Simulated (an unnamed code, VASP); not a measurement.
# Te2Mo: VASP beside the unnamed code

Aim: how closely do two programs agree when they are given the same cell, functional and k mesh? The cell is taken from a series of runs on this material, whose earlier steps may have relaxed, scaled, displaced or heated it; both programs get it as it stands.

Program: the unnamed code. Level of theory: plane waves, with VASP 6.6.1 beside it; PBE, spin-orbit coupling. Results are calculated unless marked as measured.

## 1. The starting structure

The structure is hexagonal, space group P6_3/mmc (No. 194). Conventional cell: a = 3.557 Å, b = 3.557 Å, c = 15.209 Å, α = 90.00°, β = 90.00°, γ = 120.00°. Nearest to Te lie 3 Mo at 2.74 Å. Nearest to Mo lie 6 Te at 2.74 Å. Farther neighbours and most contacts between anions are not listed.

## 2. The unnamed code: single point, PBE, spin-orbit coupling

The unnamed code runs on its fully relativistic PAW (standard-fr) files.

With cell and atoms fixed, the geometry can't cause a difference; cores, projectors, grids and the points listed under the comparison can.

Contents of input.yaml:

```yaml
crystal:
  lattice:
    - [3.5569886872, 0.0, 0.0]
    - [-1.7784943436, 3.0804425641, 0.0]
    - [0.0, 0.0, 15.2092717831]
  atoms:
    - { symbol: Te, position: [0.6666666667, 0.3333333333, 0.3688647278] }
    - { symbol: Te, position: [0.3333333333, 0.6666666667, 0.8688647278] }
    - { symbol: Te, position: [0.6666666667, 0.3333333333, 0.1311352722] }
    - { symbol: Te, position: [0.3333333333, 0.6666666667, 0.6311352722] }
    - { symbol: Mo, position: [0.6666666667, 0.3333333333, 0.75] }
    - { symbol: Mo, position: [0.3333333333, 0.6666666667, 0.25] }
kpoints:
  mp_grid: { grid: [12, 12, 2] }
  band_path:
    path:
      - [[0.5, 0.0, 0.0], [0.0, 0.0, 0.0], [0.3333333333333, 0.3333333333333, 0.0]]
      - [[0.0, 0.0, 0.0], [0.0, 0.0, 0.5]]
    npoints: 20
scf:
  occupations: { method: fermi_dirac, width: 0.02 }
  n_extra_bands: 20
hamiltonian:
  xc: pbe
  pseudopotentials: { kind: paw_fr }
output:
  forces: true
  stress: true
  fatbands: true
magnetization:
  noncollinear: true
  spin_orbit: true
```

On the command line:

```console
dft run input.yaml --threads 4 --pin off --max-ram 8192MiB --backend cpu --events-out ev --progress --plain --runs-dir out
```

Numbers of over 12 decimals in the logs are rounded to 6 here.

What it wrote:

```text
scf.n_extra_bands = 20 over 92 filled bands (N_el = 92.0): the run solves 112 bands
Engine: dft, aarch64-unknown-linux-gnu
Pseudopotentials: kind: paw_fr
Pseudopotential: Te, paw_fr, valence charge 16, recommended cutoff 420 eV (normal), Te.paw#standard-fr
Pseudopotential: Mo, paw_fr, valence charge 14, recommended cutoff 420 eV (normal), Mo.paw#standard-fr
Functional definition: PBE
  parameter kappa = 0.804
  parameter beta = 0.066725
  exchange = pbe_x(kappa = kappa, mu = beta*pi^2/3)
  correlation = pbe_c(beta = beta)
non-collinear run that drives no moment, with spin-orbit: no starting moment large enough to seed its density (crystal.atoms[].spin), no starting occupations that ask for one, no magnetisation constraint and no magnetic field, so the semilocal B_xc is pinned to zero
Crystal: 6 atoms, lattice volume = 166.650 Å³
Basis set: ecut = 420 eV, 3201 PW (Γ), exchange–correlation on 48×48×216 points (8 copies of the dense FFT grid, shifted against one another)
Bands: 112, of which v1, the nominal top of the filled ones, is band 92 counted from 1 (91 counted from 0)
Symmetry: 24 space group operations + 24 with time reversal
Magnetic group: BNS 194.264 (UNI 1494), of the structure as read, at distance tolerance 5.5e-5 Å
k-points: 38 of 288
Projection manifold: j_resolved (fully-relativistic pseudo-atomic orbitals)
Non-local potential: Te, projectors of the file, l = 0: 2, l = 1: 4, l = 2: 4, l = 3: 4
Non-local potential: Mo, projectors of the file, l = 0: 3, l = 1: 4, l = 2: 4, l = 3: 2
PAW form: soft (Blöchl's): semilocal exchange-correlation on the pseudo side does not see the compensation charge
PAW one-centre angular grid: Te, 590 points (default); XC on 64 Gauss nodes
PAW one-centre angular grid: Mo, 590 points (default); XC on 64 Gauss nodes
Initial density: superposition of atomic densities (chi_scale 0.1, normalization cell, long waves kept (reshape's long-wave potential 0.02 eV rms))
Initial wavefunctions: pseudopotential atomic-orbital guess
Functional: x = pbe(κ = 0.804, μ = 0.219515), c = pbe(β = 0.066725)
SCF iter   1: F=—  HF=-37848.230410 eV  |F-HF|=—  |Δ(HF+E_count)|=         —  Δρ=5.35e-2  dr2=7.13e0  dr2_m=0.00e0 (ungated)  ethr=3.10e-3  |M|=0.00e0 ∫|m|=0.00e0 μB  |m|>n=0.0e0 m-floor=0.0e0 τ_xc=0.0e0  β_m=0.30  ⟨swp⟩=7.5  Hψ=10035  notcnv=0  defer=86
preconditioner: auto → Resta (q_TF=auto, 2.471 Å⁻¹)  ε∞=6.0  [insulator: Δε(μ)=0.919 eV  Ē_g=7.684 eV  σ=0.020 eV  W_gap=1.00  n_scr=52 (ndim 8)  ℏωp=17.3 eV  f_vac=0.086  D(μ)=0.00/eV (n_scr^D=0)  ε∞_Penn≈6.0]
spin=Noncollinear: Resta preconditioning applied to the charge; magnetization (m_x, m_y, m_z) channels mix plain (no charge-response kernel on spin).
SCF iter   2: F=—  HF=-37847.070584 eV  |F-HF|=—  |Δ(HF+E_count)|=    1.16e0  Δρ=2.45e-2  dr2=1.54e0  dr2_m=0.00e0 (ungated)  ethr=3.10e-3  |M|=0.00e0 ∫|m|=0.00e0 μB  |m|>n=0.0e0 m-floor=0.0e0 τ_xc=0.0e0  β_m=0.37  ⟨swp⟩=2.6  Hψ=2981  notcnv=0  defer=500
SCF iter   3: F=—  HF=-37846.812780 eV  |F-HF|=—  |Δ(HF+E_count)|=   2.58e-1  Δρ=1.48e-2  dr2=6.85e-1  dr2_m=0.00e0 (ungated)  ethr=1.67e-3  |M|=0.00e0 ∫|m|=0.00e0 μB  |m|>n=0.0e0 m-floor=0.0e0 τ_xc=0.0e0  β_m=0.69  ⟨swp⟩=2.0  Hψ=2027  notcnv=0  defer=500
SCF iter   4: F=—  HF=-37846.669174 eV  |F-HF|=—  |Δ(HF+E_count)|=   1.44e-1  Δρ=3.08e-3  dr2=2.58e-2  dr2_m=0.00e0 (ungated)  ethr=7.44e-4  |M|=0.00e0 ∫|m|=0.00e0 μB  |m|>n=0.0e0 m-floor=0.0e0 τ_xc=0.0e0  β_m=0.78  ⟨swp⟩=2.2  Hψ=2550  notcnv=0  defer=500
SCF iter   5: F=—  HF=-37846.666638 eV  |F-HF|=—  |Δ(HF+E_count)|=   2.54e-3  Δρ=6.56e-4  dr2=1.64e-3  dr2_m=0.00e0 (ungated)  ethr=2.80e-5  |M|=0.00e0 ∫|m|=0.00e0 μB  |m|>n=0.0e0 m-floor=0.0e0 τ_xc=0.0e0  β_m=0.89  ⟨swp⟩=2.4  Hψ=2654  notcnv=0  defer=496
SCF iter   6: F=—  HF=-37846.667439 eV  |F-HF|=—  |Δ(HF+E_count)|=   8.01e-4  Δρ=1.96e-4  dr2=2.16e-4  dr2_m=0.00e0 (ungated)  ethr=1.78e-6  |M|=0.00e0 ∫|m|=0.00e0 μB  |m|>n=0.0e0 m-floor=0.0e0 τ_xc=0.0e0  β_m=0.94  ⟨swp⟩=2.0  Hψ=2564  notcnv=0  defer=496
SCF iter   7: F=—  HF=-37846.667588 eV  |F-HF|=—  |Δ(HF+E_count)|=   1.49e-4  Δρ=6.06e-5  dr2=1.24e-5  dr2_m=0.00e0 (ungated)  ethr=2.35e-7  |M|=0.00e0 ∫|m|=0.00e0 μB  |m|>n=0.0e0 m-floor=0.0e0 τ_xc=0.0e0  β_m=0.97  ⟨swp⟩=2.0  Hψ=2520  notcnv=0  defer=496
SCF iter   8: F=—  HF=-37846.667706 eV  |F-HF|=—  |Δ(HF+E_count)|=   1.18e-4  Δρ=1.97e-5  dr2=1.34e-6  dr2_m=0.00e0 (ungated)  ethr=1.35e-8  |M|=0.00e0 ∫|m|=0.00e0 μB  |m|>n=0.0e0 m-floor=0.0e0 τ_xc=0.0e0  β_m=0.99  ⟨swp⟩=2.0  Hψ=2776  notcnv=0  defer=496
SCF iter   9: F=-37846.667708 eV  HF=-37846.667708 eV  |F-HF|=9.78e-8  |Δ(HF+E_count)|=   2.08e-6  Δρ=5.45e-6  dr2=5.79e-8  dr2_m=0.00e0 (ungated)  ethr=1.09e-10  |M|=0.00e0 ∫|m|=0.00e0 μB  |m|>n=0.0e0 m-floor=0.0e0 τ_xc=0.0e0  ⟨swp⟩=11.8  Hψ=11127  notcnv=0
SCF 1 converged in 9 iterations: F = -37846.667708 eV  dr2 = 5.79e-8
  greatest PAW one-centre occupation: 0.998 electrons in one spin orbital (limit 2), on the Mo atom at site 5 (counted from 0), in its partial waves of l = 0
NSCF: frozen V_eff on 62 k-points
SCF converged after 9 iterations
Magnetization: |M| = 0.0000 μB,  M = (+0.0000, +0.0000, +0.0000) μB
Absolute magnetization: 0.0000 μB (∫|m|)
  site 0: m = (+0.0000, +0.0000, +0.0000) μB, |m| = 0.0000 μB  (R = 1.13 Å)
  site 1: m = (+0.0000, +0.0000, +0.0000) μB, |m| = 0.0000 μB  (R = 1.13 Å)
  site 2: m = (+0.0000, +0.0000, +0.0000) μB, |m| = 0.0000 μB  (R = 1.13 Å)
  site 3: m = (+0.0000, +0.0000, +0.0000) μB, |m| = 0.0000 μB  (R = 1.13 Å)
  site 4: m = (+0.0000, +0.0000, +0.0000) μB, |m| = 0.0000 μB  (R = 1.13 Å)
  site 5: m = (+0.0000, +0.0000, +0.0000) μB, |m| = 0.0000 μB  (R = 1.13 Å)
Free energy (F): -37846.667708 eV
Harris-Foulkes:  -37846.667708 eV  (|F-HF|=9.78e-8)
Internal energy: -37846.667708 eV  (E = F + TS)
E sigma→0 (E₀):  -37846.667708 eV
Fermi energy:    11.145892 eV
--- Per-component energies (eV) ---
  E_band       = -1298.902193
  E_kinetic    = 1606.612360
  E_local      = -9082.704976  (includes V_loc(G=0)·N_el)
  E_nonlocal   = -951.567661
  E_hartree    = 4907.373247
  E_xc         = -864.681697
  E_vxc        = -875.097109  (∫ρ·V_xc dr)
  E_paw        = -25067.732612  (= ΣΔE_a)
  E_vpaw       = -1810.905673  (= ΣTr[D̂ρ^β])
  E_aug_tail   = -0.000641  (compensation charges beyond the density's cutoff)
  E_ewald      = -8393.965728
  E_smearing   = -0.000000  (= −TS)
  E_closure    = -0.000000  (closes the sum)
  Σ components = -37846.667708   (vs F -37846.667708, Δ=0.00e0)
--- Forces (eV/Å), atoms counted from 1 ---
  atom   1  Te    -0.00000000    -0.00000000     0.01352618
  atom   2  Te    -0.00000000     0.00000000     0.01352618
  atom   3  Te     0.00000000    -0.00000000    -0.01352618
  atom   4  Te    -0.00000000     0.00000000    -0.01352618
  atom   5  Mo     0.00000000     0.00000000     0.00000000
  atom   6  Mo     0.00000000     0.00000000     0.00000000
  max |Σ_I F_I| component: 6.94e-18 eV/Å
--- Stress (GPa, compression-positive) ---
        0.093082       0.000000       0.000000
        0.000000       0.093082       0.000000
        0.000000       0.000000       0.120695
  P = ⅓ Tr σ = 0.1023 GPa (1.023 kbar)
--- Band table (eV; the first three rows and the last of 38) ---
  k-point 0: bands = [... 88 lower, 9.9104, 9.9104, 10.5311, 10.5311, 13.2463, 13.2463, 13.2915, 13.2915, ... 16 higher]
  k-point 1: bands = [... 88 lower, 10.3846, 10.3846, 10.3846, 10.3846, 13.2656, 13.2656, 13.2656, 13.2656, ... 16 higher]
  k-point 2: bands = [... 88 lower, 10.1535, 10.1535, 10.4740, 10.4740, 13.0774, 13.0774, 13.0968, 13.0968, ... 16 higher]
  k-point 37: bands = [... 88 lower, 10.4668, 10.4668, 10.6828, 10.6828, 11.6331, 11.6331, 11.6678, 11.6678, ... 16 higher]
```

The job ended after 2.3 min (4 threads of Arm Neoverse V2, shared host; peak memory 1.9 GiB).

## 3. VASP: single point, PBE, spin-orbit coupling

The same cell, functional, mesh and smearing now go to VASP, with its own data sets.

Lines of VASP's logs that name or quote its potential files are left out.

Contents of INCAR:

```
SYSTEM = Te2Mo
PREC = Accurate
ENCUT = 500
EDIFF = 1E-06
NELM = 200
ISMEAR = -1
SIGMA = 0.02
LREAL = .FALSE.
ALGO = Normal
GGA = PE
LNONCOLLINEAR = .TRUE.
MAGMOM = 0 0 0 0 0 0 0 0 0 0 0 0 0 0 0 0 0 0
NBANDS = 64
GGA_COMPAT = .FALSE.
LASPH = .TRUE.
LSORBIT = .TRUE.
LMAXMIX = 4
LORBIT = 11
LWAVE = .FALSE.
LCHARG = .FALSE.
ISIF = 2
EFERMI = MIDGAP
KPAR = 2
```

Contents of POSCAR:

```
Te2Mo
1.0
    3.5569886872      0.0000000000      0.0000000000
   -1.7784943436      3.0804425641      0.0000000000
    0.0000000000      0.0000000000     15.2092717831
Te Mo
4 2
Direct
    0.6666666666      0.3333333332      0.3688647278
    0.3333333332      0.6666666666      0.8688647278
    0.6666666666      0.3333333332      0.1311352722
    0.3333333332      0.6666666666      0.6311352722
    0.6666666666      0.3333333332      0.7500000000
    0.3333333332      0.6666666666      0.2500000000
```

Contents of KPOINTS:

```
Automatic mesh
0
Gamma
12 12 2
0 0 0
```

The projector-augmented-wave data sets are Te and Mo_sv (PBE family, release 64).

On the command line:

```console
mpirun -np 2 vasp_ncl
```

What it wrote:

```text
[banner, memory and clock lines left out]
running    2 mpi-ranks, on    1 nodes
 distrk:  each k-point on    1 cores,    2 groups
 distr:  one band on    1 cores,    1 groups

 POSCAR found type information on POSCAR TeMo
 POSCAR found :  2 types and       6 ions
 LDA part: xc-table for (Slater+PW92), standard interpolation
 POSCAR, INCAR and KPOINTS ok, starting setup
 FFT: planning ... GRIDC
 FFT: planning ... GRID_SOFT
 FFT: planning ... GRID
 WAVECAR not read
 entering main loop
       N       E                     dE             d eps       ncg     rms          rms(c)
DAV:   1     0.405236884443E+03    0.40524E+03   -0.26215E+04  5816   0.140E+03
DAV:   2    -0.961105677215E+01   -0.41485E+03   -0.40324E+03  6032   0.329E+02
DAV:   3    -0.368992297688E+02   -0.27288E+02   -0.26651E+02  5912   0.711E+01
DAV:   4    -0.379712888005E+02   -0.10721E+01   -0.10622E+01  6240   0.128E+01
DAV:   5    -0.380099064052E+02   -0.38618E-01   -0.38525E-01  6240   0.253E+00    0.215E+01
DAV:   6    -0.372608577332E+02    0.74905E+00   -0.87803E+00  5512   0.152E+01    0.955E+00
DAV:   7    -0.370325065777E+02    0.22835E+00   -0.65744E+00  5280   0.118E+01    0.678E+00
DAV:   8    -0.366867990941E+02    0.34571E+00   -0.11686E+00  5776   0.541E+00    0.366E+00
DAV:   9    -0.366790771412E+02    0.77220E-02   -0.17552E-01  5896   0.188E+00    0.105E+00
DAV:  10    -0.366784204746E+02    0.65667E-03   -0.51357E-03  6176   0.354E-01    0.658E-01
DAV:  11    -0.366782245433E+02    0.19593E-03   -0.22550E-03  6160   0.283E-01    0.281E-01
DAV:  12    -0.366782992070E+02   -0.74664E-04   -0.16084E-03  6328   0.199E-01    0.116E-01
DAV:  13    -0.366782538142E+02    0.45393E-04   -0.16989E-04  5816   0.725E-02    0.104E-01
DAV:  14    -0.366782540168E+02   -0.20267E-06   -0.84778E-05  5912   0.387E-02    0.192E-02
DAV:  15    -0.366782527530E+02    0.12638E-05   -0.11867E-05  5456   0.165E-02    0.128E-02
DAV:  16    -0.366782535259E+02   -0.77282E-06   -0.32231E-06  5096   0.773E-03
   1 F= -.36678254E+02 E0= -.36678254E+02  d E =-.514665E-11  mag=     0.0000    -0.0000    -0.0000
```

Hardware: 2 MPI ranks of AMD EPYC 7R43 (Zen 3), shared host.

Parts of OUTCAR (step 3):

```text
ion  position               nearest neighbor table
   1  0.667  0.333  0.369-   6 2.74   6 2.74   6 2.74   3 3.62
   2  0.333  0.667  0.869-   5 2.74   5 2.74   5 2.74   4 3.62
   3  0.667  0.333  0.131-   6 2.74   6 2.74   6 2.74   1 3.62
   4  0.333  0.667  0.631-   5 2.74   5 2.74   5 2.74   2 3.62
   5  0.667  0.333  0.750-   2 2.74   4 2.74   2 2.74   4 2.74   2 2.74   4 2.74
   6  0.333  0.667  0.250-   1 2.74   3 2.74   1 2.74   3 2.74   1 2.74   3 2.74

  LATTYP: Found a hexagonal cell.
 ALAT       =     3.5569886872
 C/A-ratio  =     4.2758842157

 Subroutine GETGRP returns: Found 24 space group operations
 (whereof 12 operations were pure point group operations)

The static configuration has the point symmetry D_3d.
 The point group associated with its full space group is D_6h.

 Found     38 irreducible k-points:

   k-points           NKPTS =     38   k-points in BZ     NKDIM =     38   number of bands    NBANDS=     64

   dimension x,y,z NGX =    28 NGY =   28 NGZ =  112
   dimension x,y,z NGXF=    56 NGYF=   56 NGZF=  224

   ENCUT  =  500.0 eV  36.75 Ry    6.06 a.u.   6.49  6.49 27.73*2*pi/ulx,y,z

   NELECT =      52.0000    total number of electrons

 k-points in reciprocal lattice and weights: Automatic mesh
   0.00000000  0.00000000  0.00000000       0.003
   0.08333333  0.00000000  0.00000000       0.021
   0.16666667  0.00000000  0.00000000       0.021
   0.25000000  0.00000000  0.00000000       0.021
   0.33333333  0.00000000  0.00000000       0.021
   0.41666667  0.00000000  0.00000000       0.021
   0.50000000  0.00000000  0.00000000       0.010
   0.08333333  0.08333333  0.00000000       0.021
   0.16666667  0.08333333  0.00000000       0.042
[...]
0.33333333  0.25000000  0.50000000       0.042
   0.33333333  0.33333333  0.50000000       0.007

 average (electrostatic) potential at core
       1 -87.4173       2 -87.4173       3 -87.4173       4 -87.4173       5 -74.7611
       6 -74.7611

 E-fermi :   7.2733

 k-point     1 :       0.0000    0.0000    0.0000
  band No.  band energies     occupation
    ...
     48       5.9337      1.00000
     49       6.0194      1.00000
     50       6.0194      1.00000
     51       6.6453      1.00000
     52       6.6453      1.00000
     53       9.3799      0.00000
     54       9.3799      0.00000
     55       9.4246      0.00000
     56       9.4246      0.00000
     57       9.6678      0.00000
    ...

 k-point     2 :       0.0833    0.0000    0.0000
  band No.  band energies     occupation
    ...
     48       5.9989      1.00000
     49       6.2732      1.00000
     50       6.2732      1.00000
     51       6.5882      1.00000
     52       6.5882      1.00000
     53       9.2045      0.00000
     54       9.2045      0.00000
     55       9.2241      0.00000
     56       9.2241      0.00000
     57       9.3692      0.00000
    ...

 k-point     3 :       0.1667    0.0000    0.0000
  band No.  band energies     occupation
    ...
     48       5.9829      1.00000
     49       6.2898      1.00000
     50       6.2898      1.00000
     51       6.3710      1.00000
     52       6.3710      1.00000
     53       8.5227      0.00000
     54       8.5227      0.00000
     55       8.7546      0.00000
     56       8.7546      0.00000
     57       8.8008      0.00000
    ...

  Total        0.1042485      0.1042485      0.2255945      0.0000000      0.0000000      0.0000000
  in kB        1.0022509      1.0022509      2.1688777      0.0000000      0.0000000      0.0000000
  external PRESSURE =       1.3911265 kB  Pullay stress =       0.0000000 kB

  energy-cutoff  :      500.00
  volume of cell :      166.65
      direct lattice vectors                 reciprocal lattice vectors
     3.556988687  0.000000000  0.000000000     0.281136683  0.162314339  0.000000000
    -1.778494344  3.080442564  0.000000000     0.000000000  0.324628679  0.000000000
     0.000000000  0.000000000 15.209271783     0.000000000  0.000000000  0.065749368

 POSITION                                       TOTAL-FORCE (eV/Angst)
 -----------------------------------------------------------------------------------
      1.77849      1.02681      5.61016         0.000000      0.000000      0.030372
     -0.00000      2.05363     13.21480         0.000000      0.000000      0.030372
      1.77849      1.02681      1.99447         0.000000     -0.000000     -0.030372
     -0.00000      2.05363      9.59911         0.000000      0.000000     -0.030372
      1.77849      1.02681     11.40695         0.000000      0.000000     -0.000000
     -0.00000      2.05363      3.80232        -0.000000     -0.000000     -0.000000
 -----------------------------------------------------------------------------------
    total drift:                                0.000001      0.000002      0.000000

  FREE ENERGIE OF THE ION-ELECTRON SYSTEM (eV)
  ---------------------------------------------------
  free  energy   TOTEN  =       -36.6782535259 eV

  energy  without entropy=      -36.6782535259  energy(sigma->0) =      -36.67825353

 Spin-Orbit-Coupling matrix elements
 Ion:    1  E_soc:     -0.2010003
 Ion:    2  E_soc:     -0.2010003
 Ion:    3  E_soc:     -0.2010003
 Ion:    4  E_soc:     -0.2010003
 Ion:    5  E_soc:     -0.2051213
 Ion:    6  E_soc:     -0.2051213

 total charge
# of ion       s       p       d       tot
------------------------------------------
    1        1.384   1.972   0.059   3.415
    2        1.384   1.972   0.059   3.415
    3        1.384   1.972   0.059   3.415
    4        1.384   1.972   0.059   3.415
    5        2.250   6.141   3.959  12.350
    6        2.250   6.141   3.959  12.350
--------------------------------------------------
tot         10.035  20.170   8.153  38.358

 magnetization (x)
# of ion       s       p       d       tot
------------------------------------------
    1        0.000   0.000  -0.000   0.000
    2       -0.000   0.000   0.000   0.000
    3        0.000   0.000   0.000   0.000
    4       -0.000   0.000  -0.000   0.000
    5        0.000   0.000   0.000   0.000
    6        0.000   0.000  -0.000  -0.000
--------------------------------------------------
tot          0.000   0.000  -0.000   0.000

 magnetization (y)
# of ion       s       p       d       tot
------------------------------------------
    1        0.000   0.000   0.000   0.000
    2        0.000   0.000   0.000   0.000
    3        0.000   0.000   0.000   0.000
    4        0.000   0.000   0.000   0.000
    5        0.000  -0.000   0.000  -0.000
    6        0.000  -0.000   0.000   0.000
--------------------------------------------------
tot          0.000  -0.000   0.000   0.000

 magnetization (z)
# of ion       s       p       d       tot
------------------------------------------
    1        0.000   0.000   0.000   0.000
    2        0.000   0.000   0.000   0.000
    3        0.000   0.000   0.000   0.000
    4        0.000   0.000   0.000   0.000
    5        0.000   0.000   0.000   0.000
    6        0.000   0.000   0.000   0.000
--------------------------------------------------
tot          0.000   0.000   0.000   0.000

[... 3 further parts left out ...]
```

The run ends at a pressure of 0.14 GPa, with forces up to 0.030 eV/Å.

## 4. Differences

Known differences besides the potentials themselves: spin-orbit coupling enters by fully relativistic files in the unnamed code and inside the spheres in VASP; the data sets hold 92 valence electrons in the unnamed code (on its fully relativistic PAW (standard-fr) files) and 52 in VASP; the cutoff is 420 eV in the unnamed code and 500 eV in VASP. Total energies have different zeros and are not compared.

The two programs side by side:

```csv
quantity,unnamed code,VASP,difference
pressure (GPa),0.10,0.14,-0.04
gap on the k mesh (eV),0.930,0.933,-0.003
```

The largest component of a force difference here is 17 meV/Å. A gap on the mesh is an upper bound, since the band edges may lie between its points.

## 5. Outcome

| Item | Value |
| --- | --- |
| difference in gap on the k mesh (single point, PBE, spin-orbit coupling) | -0.0032 eV |
| r.m.s. force difference (single point, PBE, spin-orbit coupling) | 7.9 meV/Å |

**Reading.** The r.m.s. force difference is 7.9 meV/Å (single point, PBE, spin-orbit coupling), within the 12 meV/Å picked in this series as the mark of a large difference. The data sets hold unlike numbers of valence electrons (92 in the unnamed code and 52 in VASP), so part of the differences may come from the potentials. How closely two codes agree says nothing of how well the functional describes the real material.

[Lines on the potential files, build, host, timing and source positions are cut from VASP's logs without a mark.]

[Logs are printed without paths, hosts, clocks, repeated set-up lines and the standing remarks that a program may print on its own settings, such as how far it seeks lower states.]

[Hosts, paths, dates, database ids (printed as entryN), source tags and the programs' standing remarks are cut or masked in the printed files.]

[VASP runs that did not converge can be left out without a line of their own.]
